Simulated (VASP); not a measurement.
# BeNi (Pm-3m) in VASP: notebook

Runs on BeNi. Level: PBEsol. Tasks: single point.

Everything below comes from runs of VASP 6.6.1. Logs are shortened: lines on timing, memory, paths and dates and some standing lists are left out, and cuts for length are marked.

### 1 The cell of the first run

It takes space group Pm-3m (No. 221, cubic). The conventional cell has a = 2.587 Å, b = 2.587 Å, c = 2.587 Å, α = 90.00°, β = 90.00°, γ = 90.00°. Within 3.0 Å of Be (site symmetry m-3m) lie 8 Ni at 2.24 Å and 6 Be at 2.59 Å. Within 3.0 Å of Ni (site symmetry m-3m) lie 8 Be at 2.24 Å and 6 Ni at 2.59 Å.

### 2 Single point, PBEsol, collinear spin, ferromagnetic start

File INCAR:

```
SYSTEM = BeNi
PREC = Accurate
ENCUT = 520
EDIFF = 1E-6
ISMEAR = 1
SIGMA = 0.1
LREAL = .FALSE.
LASPH = .TRUE.
NELM = 150
ALGO = Normal
ISIF = 2
LWAVE = .FALSE.
LCHARG = .TRUE.
ISPIN = 2
MAGMOM = 0 2
LORBIT = 11
LMAXMIX = 4
GGA = PS
LELF = .TRUE.
LVHAR = .TRUE.
NBANDS = 17
```

File KPOINTS:

```
regular mesh
0
G
  8 8 8
  0 0 0
```

File POSCAR:

```
BeNi
1.0
    2.5870000000      0.0000000000      0.0000000000
    0.0000000000      2.5870000000      0.0000000000
    0.0000000000      0.0000000000      2.5870000000
Be Ni
1 1
Direct
    0.0000000000      0.0000000000      0.0000000000
    0.5000000000      0.5000000000      0.5000000000
```

Potentials or basis: VASP PAW PBE potentials, release 64 (Be, Ni).

On the command line:

```console
> cat potpaw_PBE.64/Be/POTCAR potpaw_PBE.64/Ni/POTCAR > POTCAR
> mpirun -np 1 vasp_std > vasp.out
```

OUTCAR:

```text
SYSTEM = BeNi
   PREC = Accurate
   ENCUT = 520
   EDIFF = 1E-6
   ISMEAR = 1
   LREAL = .FALSE.
   LASPH = .TRUE.
   NELM = 150
   ISIF = 2
   ISPIN = 2
   LORBIT = 11
   GGA = PS

 ion  position               nearest neighbor table
   1  0.000  0.000  0.000-   2 2.24   2 2.24   2 2.24   2 2.24   2 2.24   2 2.24   2 2.24   2 2.24

   2  0.500  0.500  0.500-   1 2.24   1 2.24   1 2.24   1 2.24   1 2.24   1 2.24   1 2.24   1 2.24

  LATTYP: Found a simple cubic cell.
 ALAT       =     2.5870000000

  Lattice vectors:

 A1 = (   2.5870000000,   0.0000000000,   0.0000000000)
 A2 = (   0.0000000000,   2.5870000000,   0.0000000000)
 A3 = (   0.0000000000,   0.0000000000,   2.5870000000)

Analysis of symmetry for initial positions (statically):
=====================================================================
 Subroutine PRICEL returns:
 Original cell was already a primitive cell.

 Routine SETGRP: Setting up the symmetry group for a
 simple cubic supercell.

 Subroutine GETGRP returns: Found 48 space group operations
 (whereof 48 operations were pure point group operations)
 out of a pool of 48 trial point group operations.

The static configuration has the point symmetry O_h .

Analysis of symmetry for dynamics (positions and initial velocities):
=====================================================================
 Subroutine PRICEL returns:
 Original cell was already a primitive cell.

 Routine SETGRP: Setting up the symmetry group for a
 simple cubic supercell.

 Subroutine GETGRP returns: Found 48 space group operations
 (whereof 48 operations were pure point group operations)
 out of a pool of 48 trial point group operations.

The dynamic configuration has the point symmetry O_h .

Analysis of structural, dynamic, and magnetic symmetry:
=====================================================================
 Subroutine PRICEL returns:
 Original cell was already a primitive cell.

 Routine SETGRP: Setting up the symmetry group for a
 simple cubic supercell.

 Subroutine GETGRP returns: Found 48 space group operations
 (whereof 48 operations were pure point group operations)
 out of a pool of 48 trial point group operations.

The overall configuration has the point symmetry O_h .

 Subroutine INISYM returns: Found 48 space group operations
 (whereof 48 operations are pure point group operations),
 and found     1 'primitive' translations

----------------------------------------------------------------------------------------

                                     Primitive cell

  volume of cell :      17.3137
[... 109 lines left out ...]
     AMIX_MAG =   1.60;   BMIX_MAG =  1.00
  volume/ion in A,a.u.               =       8.66        58.42
  Fermi-wavevector in a.u.,A,eV,Ry     =   1.448790  2.737816 28.558532  2.098993
  Thomas-Fermi vector in A             =   2.566591
   LORBIT       =     11    0 simple, 1 ext, 2 COOP (PROOUT), +10 PAW based schemes
   GGA     = PS    functional components
   LHFCALC =     F    Hartree Fock is set to
   AEXX    =    0.0000 exact exchange contribution
   IVDW    =     0    specifies the selected vdW correction
   LEPSILON=     F    determine dielectric tensor
   LRPA    =     F    only Hartree local field effects (RPA)
 spin polarized calculation
 Methfessel and Paxton  Order N= 1 SIGMA  =   0.10
  energy-cutoff  :      520.00
  volume of cell :       17.31
 maximum number of plane-waves:       480
 NGX is ok and might be reduce to    20
   NGX =  9   NGY =  9   NGZ =  9

 number of electron      12.0000018 magnetization       0.1047900

 Free energy of the ion-electron system (eV)
  ---------------------------------------------------
  ext. energy  EPLUGINS =         0.00000000
  ---------------------------------------------------
  free energy    TOTEN  =       -11.12389806 eV

  energy without entropy =      -11.12305819  energy(sigma->0) =      -11.12361810

 E-fermi :   9.0940     XC(G=0): -12.6356

 val. band max:        9.0898790153   @ k =   0.5000   0.1250   0.1250
 cond. band min:       9.1110840797   @ k =   0.5000   0.2500   0.1250
 fundamental gap:      0.0212050644
 Fermi energy:         9.0939901919

 spin component 1

 k-point     1 :       0.0000    0.0000    0.0000
  band No.  band energies     occupation
      1      -1.3139      1.00000
      2       5.4288      1.00000
      3       5.4288      1.00000
      4       7.7844      1.00000
      5       7.7844      1.00000
      6       7.7844      1.00000
[... 459 lines left out ...]
      6       8.3484      1.00000
[... 9 lines left out ...]
     16      37.4084      0.00000
     17      43.0769      0.00000

 [... further k-points ...]

 spin component 2

 k-point     1 :       0.0000    0.0000    0.0000
  band No.  band energies     occupation
      1      -1.3046      1.00000
      2       5.5598      1.00000
      3       5.5598      1.00000
      4       7.8575      1.00000
      5       7.8575      1.00000
      6       7.8575      1.00000
[... 459 lines left out ...]
      6       8.3887      1.00000
[... 9 lines left out ...]
     16      37.4202      0.00000
     17      43.0818      0.00000

 [... further k-points ...]
[... 5 lines left out ...]
  --------------------------------------------------------------------------------------
  -------------------------------------------------------------------------------------
  Total       -0.0729616     -0.0729616     -0.0729616     -0.0000000     -0.0000000     -0.0000000
  in kB       -6.7517412     -6.7517412     -6.7517412     -0.0000000     -0.0000000     -0.0000000
  external PRESSURE =      -6.7517412 kB  Pullay stress =       0.0000000 kB

 VOLUME and BASIS-vectors are now :
 -----------------------------------------------------------------------------
  energy-cutoff  :      520.00
  volume of cell :       17.31
      direct lattice vectors                 reciprocal lattice vectors
     2.587000000  0.000000000  0.000000000     0.386548125  0.000000000  0.000000000
     0.000000000  2.587000000  0.000000000     0.000000000  0.386548125  0.000000000
     0.000000000  0.000000000  2.587000000     0.000000000  0.000000000  0.386548125

 POSITION                                       TOTAL-FORCE (eV/Angst)
 -----------------------------------------------------------------------------------
      0.00000      0.00000      0.00000         0.000000      0.000000      0.000000
      1.29350      1.29350      1.29350         0.000000      0.000000      0.000000
 -----------------------------------------------------------------------------------
    total drift:                               -0.000000      0.000000     -0.000000

  FREE ENERGIE OF THE ION-ELECTRON SYSTEM (eV)
  ---------------------------------------------------
  free  energy   TOTEN  =       -11.1238980617 eV

  energy  without entropy=      -11.1230581863  energy(sigma->0) =      -11.12361810

 total charge

# of ion       s       p       d       tot
------------------------------------------
    1        0.443   0.711   0.000   1.154
    2        0.520   0.627   8.429   9.576
--------------------------------------------------
tot          0.964   1.338   8.429  10.730

 magnetization (x)

# of ion       s       p       d       tot
------------------------------------------
    1       -0.001   0.003   0.000   0.002
    2        0.005  -0.000   0.097   0.102
--------------------------------------------------
tot          0.004   0.003   0.097   0.105
```

OSZICAR:

```text
N       E                     dE             d eps       ncg     rms          rms(c)
DAV:   1     0.411127857461E+02    0.41113E+02   -0.55752E+03  2468   0.902E+02
DAV:   2    -0.112409206898E+02   -0.52354E+02   -0.46919E+02  2509   0.172E+02
DAV:   3    -0.135049179006E+02   -0.22640E+01   -0.22287E+01  2912   0.372E+01
DAV:   4    -0.135223059222E+02   -0.17388E-01   -0.17376E-01  2780   0.299E+00
DAV:   5    -0.135225879029E+02   -0.28198E-03   -0.28196E-03  3025   0.377E-01    0.173E+01
DAV:   6    -0.156128785572E+02   -0.20903E+01   -0.69543E+01  3004   0.930E+01    0.191E+01
DAV:   7    -0.111332521839E+02    0.44796E+01   -0.22274E+01  2995   0.493E+01    0.139E+00
DAV:   8    -0.111347308437E+02   -0.14787E-02   -0.11727E-01  2604   0.277E+00    0.119E+00
DAV:   9    -0.111248176439E+02    0.99132E-02   -0.22570E-02  3442   0.110E+00    0.627E-01
DAV:  10    -0.111239149310E+02    0.90271E-03   -0.16810E-03  3198   0.241E-01    0.226E-01
DAV:  11    -0.111238892643E+02    0.25667E-04   -0.19578E-04  2866   0.153E-01    0.105E-01
DAV:  12    -0.111238888636E+02    0.40063E-06   -0.71807E-05  3219   0.656E-02    0.426E-02
DAV:  13    -0.111238929334E+02   -0.40698E-05   -0.19700E-05  2959   0.335E-02    0.211E-02
DAV:  14    -0.111238948279E+02   -0.18945E-05   -0.22269E-06  1339   0.126E-02    0.175E-02
DAV:  15    -0.111238975367E+02   -0.27088E-05   -0.15559E-05  2439   0.326E-02    0.674E-03
DAV:  16    -0.111238980617E+02   -0.52496E-06   -0.12370E-06  1307   0.934E-03
   1 F= -.11123898E+02 E0= -.11123618E+02  d E =-.839875E-03  mag=     0.1053
```

Run time: 41 s. Hardware: 1 thread of Intel Xeon 8259CL, shared host; peak memory 0.14 GiB.

What came out:

```
Free energy                                           : -11.1239 eV
Pressure                                              : -0.7 GPa
Net moment                                            : 0.10 μB per cell
Site moments                                          : Be +0.00; Ni +0.10 μB
Valence electrons inside the program's atomic spheres : Be 1.15; Ni 9.58
```

Levels at points of the mesh, in eV from the Fermi level:
Spin up:
```csv
k point,band 4,band 5,band 6,band 7,band 8,band 9
"(0.00, 0.00, 0.00)",-1.31,-1.31,-1.31,7.06,7.06,7.06
"(0.50, 0.00, 0.00)",-2.35,-2.35,-1.22,-0.01,11.80,11.80
"(0.50, 0.50, 0.00)",-2.07,-1.96,-1.96,-0.78,5.01,6.06
"(0.50, 0.50, 0.50)",-0.74,-0.74,5.77,5.77,5.77,6.20
```
Spin down:
```
           k point  band 4  band 5  band 6  band 7  band 8  band 9
(0.00, 0.00, 0.00)   -1.24   -1.24   -1.24    7.07    7.07    7.07
(0.50, 0.00, 0.00)   -2.28   -2.28   -1.15    0.13   11.82   11.82
(0.50, 0.50, 0.00)   -2.07   -1.89   -1.89   -0.61    5.08    6.10
(0.50, 0.50, 0.50)   -0.57   -0.57    5.78    5.78    5.78    6.24
```

Caveat: the PAW data sets were made with another functional, which shifts forces and pressure a little.

### 3 Single point, PBEsol, collinear spin, ferromagnetic start

File INCAR:

```
PREC = Accurate
ENCUT = 520
EDIFF = 1E-7
ISMEAR = 1
SIGMA = 0.1
LREAL = F
LASPH = T
NELM = 150
ALGO = Normal
ISIF = 2
LWAVE = F
LCHARG = F
ISPIN = 2
MAGMOM = 0 2
LORBIT = 11
LMAXMIX = 4
GGA = PS
NBANDS = 17
```

File KPOINTS:

```
Automatic mesh
0
Gamma
  8 8 8
```

POSCAR is that of step 2.

Potentials or basis: VASP PAW PBE potentials, release 64 (Be, Ni).

On the command line:

```console
> cat potpaw_PBE.64/Be/POTCAR potpaw_PBE.64/Ni/POTCAR > POTCAR
> mpirun -np 1 vasp_std > vasp.out
```

It took 43 s on 1 thread of Intel Xeon 8259CL, shared host; peak memory 0.14 GiB.

Results (log left out):

* Free energy: -11.1239 eV
* Pressure: -0.7 GPa
* Net moment: 0.11 μB per cell
* Site moments: Be +0.00; Ni +0.10 μB
* Valence electrons inside the program's atomic spheres: Be 1.15; Ni 9.58

Levels at points of the mesh, in eV from the Fermi level:
Spin up:
```csv
k point,band 3,band 4,band 5,band 6,band 7,band 8,band 9,band 10
"(0.00, 0.00, 0.00)",-3.67,-1.31,-1.31,-1.31,7.06,7.06,7.06,14.39
"(0.50, 0.00, 0.00)",-3.24,-2.35,-2.35,-1.22,-0.01,11.80,11.80,15.15
"(0.50, 0.50, 0.00)",-2.07,-2.07,-1.96,-1.96,-0.78,5.01,6.06,12.15
"(0.50, 0.50, 0.50)",-4.66,-0.74,-0.74,5.77,5.77,5.77,6.20,6.20
```
Spin down:
```tsv
k point	band 3	band 4	band 5	band 6	band 7	band 8	band 9	band 10
(0.00, 0.00, 0.00)	-3.53	-1.24	-1.24	-1.24	7.07	7.07	7.07	14.44
(0.50, 0.00, 0.00)	-3.10	-2.28	-2.28	-1.15	0.13	11.82	11.82	15.15
(0.50, 0.50, 0.00)	-2.07	-2.07	-1.89	-1.89	-0.61	5.08	6.10	12.15
(0.50, 0.50, 0.50)	-4.61	-0.57	-0.57	5.78	5.78	5.78	6.24	6.24
```

Caveat: the PAW data sets were made with another functional, which shifts forces and pressure a little.
